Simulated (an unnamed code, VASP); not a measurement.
# Cross-check of Rb2S5 (P2_12_12_1) between VASP and the unnamed code, part 3 of 3

Wanted: the spread between two codes on one cell, functional and k mesh. Of the first pair: The structure shown is the start of the unnamed-code relaxation below; VASP solves that cell, so the two are compared at the walk's first step.

VASP 6.6.1 and the unnamed code.

So far. Step 3 (VASP: single point, LDA, start cell, pair 1): The run ends at a pressure of -1.85 GPa, with forces up to 0.096 eV/Å.

### Step 6. VASP: single point, LDA, relaxed cell, pair 2

Level of this step: LDA; plane waves and PAW (Rb_sv, S) (VASP).

The same cell, functional (in two slightly different forms), mesh and smearing now go to VASP, with its own data sets.

INCAR reads:

```
SYSTEM = Rb2S5
PREC = Accurate
ENCUT = 500
EDIFF = 1E-06
NELM = 120
ISMEAR = -1
SIGMA = 0.01
LREAL = .FALSE.
ALGO = Normal
GGA = PW92
NBANDS = 116
LORBIT = 11
LWAVE = .FALSE.
LCHARG = .FALSE.
ISIF = 2
LASPH = .TRUE.
GGA_COMPAT = .FALSE.
EFERMI = MIDGAP
KPAR = 4
```

POSCAR reads:

```
Rb2S5
1.0
    6.3224429258      0.0000000000      0.0000000000
    0.0000000000      6.6847796560      0.0000000000
    0.0000000000      0.0000000000     16.8334602509
Rb S
8 20
Direct
    0.4225790524      0.7523176695      0.3395376479
    0.9225790524      0.7476823305      0.6604623521
    0.5774209476      0.2523176695      0.1604623521
    0.0774209476      0.2476823305      0.8395376479
    0.8898323829      0.5796211887      0.0132716282
    0.3898323829      0.9203788113      0.9867283718
    0.1101676171      0.0796211887      0.4867283718
    0.6101676171      0.4203788113      0.5132716282
    0.5611533742      0.7534645377      0.1585992886
    0.0611533742      0.7465354623      0.8414007114
    0.4388466258      0.2534645377      0.3414007114
    0.9388466258      0.2465354623      0.6585992886
    0.2531210179      0.6602221877      0.1509589793
    0.7531210179      0.8397778123      0.8490410207
    0.7468789821      0.1602221877      0.3490410207
    0.2468789821      0.3397778123      0.6509589793
    0.5941741989      0.9231955226      0.5209089464
    0.0941741989      0.5768044774      0.4790910536
    0.4058258011      0.4231955226      0.9790910536
    0.9058258011      0.0768044774      0.0209089464
    0.4331983900      0.8751342764      0.6244959147
    0.9331983900      0.6248657236      0.3755040853
    0.5668016100      0.3751342764      0.8755040853
    0.0668016100      0.1248657236      0.1244959147
    0.4511301145      0.1248481393      0.6978503619
    0.9511301145      0.3751518607      0.3021496381
    0.5488698855      0.6248481393      0.8021496381
    0.0488698855      0.8751518607      0.1978503619
```

KPOINTS reads:

```
Automatic mesh
0
Gamma
4 4 2
0 0 0
```

The projector-augmented-wave data sets are Rb_sv and S (LDA family, release 64).

On the command line:

```console
> mpirun -np 4 vasp_std
```

The program printed:

```text
[banner, memory and clock lines left out]
running    4 mpi-ranks, on    1 nodes
[...]
[... a notice as in an earlier step ...]

 [... a notice as in an earlier step ...]

 LDA part: xc-table for (Slater(with rela. corr.)+PW92), standard interpolation
 POSCAR, INCAR and KPOINTS ok, starting setup
[...]
entering main loop
       N       E                     dE             d eps       ncg     rms          rms(c)
DAV:   1     0.121440396964E+04    0.12144E+04   -0.82966E+04  4176   0.140E+03
DAV:   2    -0.322484876087E+01   -0.12176E+04   -0.11825E+04  5240   0.277E+02
DAV:   3    -0.119969075890E+03   -0.11674E+03   -0.11556E+03  5192   0.856E+01
DAV:   4    -0.123896014987E+03   -0.39269E+01   -0.39051E+01  5688   0.168E+01
[...]
DAV:  15    -0.120034932536E+03    0.30867E-05   -0.63867E-06  4240   0.657E-03    0.297E-02
DAV:  16    -0.120034930913E+03    0.16235E-05   -0.51922E-06  3944   0.518E-03    0.122E-02
DAV:  17    -0.120034930808E+03    0.10441E-06   -0.60504E-07  2368   0.211E-03
   1 F= -.12003493E+03 E0= -.12003493E+03  d E =0.000000E+00
```

Hardware: 4 MPI ranks of Intel Xeon Platinum 8375C at 2.90GHz (Ice Lake), shared host.

From OUTCAR (step 6):

```text
  Total       -1.4259108     -0.9534512     -1.0648809      0.0000000      0.0000000      0.0000000
  in kB       -3.2111274     -2.1471563     -2.3980940      0.0000000      0.0000000      0.0000000
  external PRESSURE =      -2.5854592 kB  Pullay stress =       0.0000000 kB

 POSITION                                       TOTAL-FORCE (eV/Angst)
 -----------------------------------------------------------------------------------
      2.67173      5.02908      5.71559         0.001058     -0.001115      0.002339
      5.83295      4.99809     11.11787         0.001058      0.001115     -0.002339
      3.65071      1.68669      2.70114        -0.001058     -0.001115     -0.002339
      0.48949      1.65570     14.13232        -0.001058      0.001115      0.002339
      5.62591      3.87464      0.22341        -0.000819     -0.001381      0.002840
      2.46469      6.15253     16.61005        -0.000819      0.001381     -0.002840
      0.69653      0.53225      8.19332         0.000819     -0.001381     -0.002840
      3.85775      2.81014      8.64014         0.000819      0.001381      0.002840
      3.54786      5.03674      2.66977        -0.119694     -0.034897     -0.002954
      0.38664      4.99043     14.16369        -0.119694      0.034897      0.002954
      2.77458      1.69435      5.74696         0.119694     -0.034897      0.002954
      5.93580      1.64804     11.08650         0.119694      0.034897     -0.002954
      1.60034      4.41344      2.54116         0.055512      0.099479      0.039482
      4.76156      5.61373     14.29230         0.055512     -0.099479     -0.039482
[...]
-----------------------------------------------------------------------------------
    total drift:                               -0.000000     -0.000000     -0.000000

  FREE ENERGIE OF THE ION-ELECTRON SYSTEM (eV)
  ---------------------------------------------------
  free  energy   TOTEN  =      -120.0349308082 eV

  energy  without entropy=     -120.0349308082  energy(sigma->0) =     -120.03493081

[... 1 part as in an earlier step ...]

[... 2 further parts left out ...]
[key lines of the parts left out:]
E-fermi :   3.0796
```

The run ends at a pressure of -0.26 GPa, with forces up to 0.13 eV/Å.

### Step 7. Differences

What differs besides the data sets and the points named for the pairs above, as far as they apply: the cutoff is 420 eV in the unnamed code and 500 eV in VASP; the unnamed code's pressure holds a Pulay correction, VASP's none. Total energies have different zeros and are not compared.

Compared:

| quantity | unnamed code | VASP | difference |
| --- | --- | --- | --- |
| pressure (GPa) | 0.00 | -0.26 | +0.26 |
| gap on the k mesh (eV) | 1.539 | 1.562 | -0.022 |

Forces on 8 of the 28 atoms, those with the largest forces and the largest differences (eV/Å; atoms numbered as in POSCAR):

| atom | unnamed code x, y, z | VASP x, y, z |
| --- | --- | --- |
| S17 | 0.002, -0.004, -0.001 | -0.061, -0.020, 0.112 |
| S18 | 0.002, 0.004, 0.001 | -0.061, 0.020, -0.112 |
| S19 | -0.002, -0.004, 0.001 | 0.061, -0.020, -0.112 |
| S20 | -0.002, 0.004, -0.001 | 0.061, 0.020, 0.112 |
| S21 | 0.003, 0.003, 0.001 | 0.065, 0.101, -0.050 |
| S22 | 0.003, -0.003, -0.001 | 0.065, -0.101, 0.050 |
| S23 | -0.003, 0.003, -0.001 | -0.065, 0.101, 0.050 |
| S24 | -0.003, -0.003, 0.001 | -0.065, -0.101, -0.050 |

The forces differ by 61 meV/Å r.m.s., where the r.m.s. force is 0.003 eV/Å in the unnamed code and 0.060 eV/Å in VASP: the atoms lie near their places of rest in the unnamed code, so a percentage would say little (all taken over all components). A gap on the mesh is an upper bound, since the band edges may lie between its points.

### Step 8. Outcome

```
r.m.s. force difference (single point, LDA, start cell, pair 1)   : 60 meV/Å
r.m.s. force difference (single point, LDA, relaxed cell, pair 2) : 61 meV/Å
```

**Reading.** The r.m.s. force difference is 61 meV/Å (single point, LDA, relaxed cell, pair 2), beyond the 12 meV/Å picked in this series as the mark of a large difference. What causes the difference of the single point, LDA, start cell, pair 1 pair stays open here. What causes the difference of the single point, LDA, relaxed cell, pair 2 pair stays open here. How closely two codes agree says nothing of how well the functional describes the real material.

[Lines on the potential files, build, host, timing and source positions are cut from VASP's logs without a mark.]

[Logs are printed without paths, hosts, clocks, repeated set-up lines and the standing remarks that a program may print on its own settings, such as how far it seeks lower states.]

[Hosts, paths, dates, database ids (printed as entryN), source tags and the programs' standing remarks are cut or masked in the printed files.]

[VASP runs that did not converge can be left out without a line of their own.]
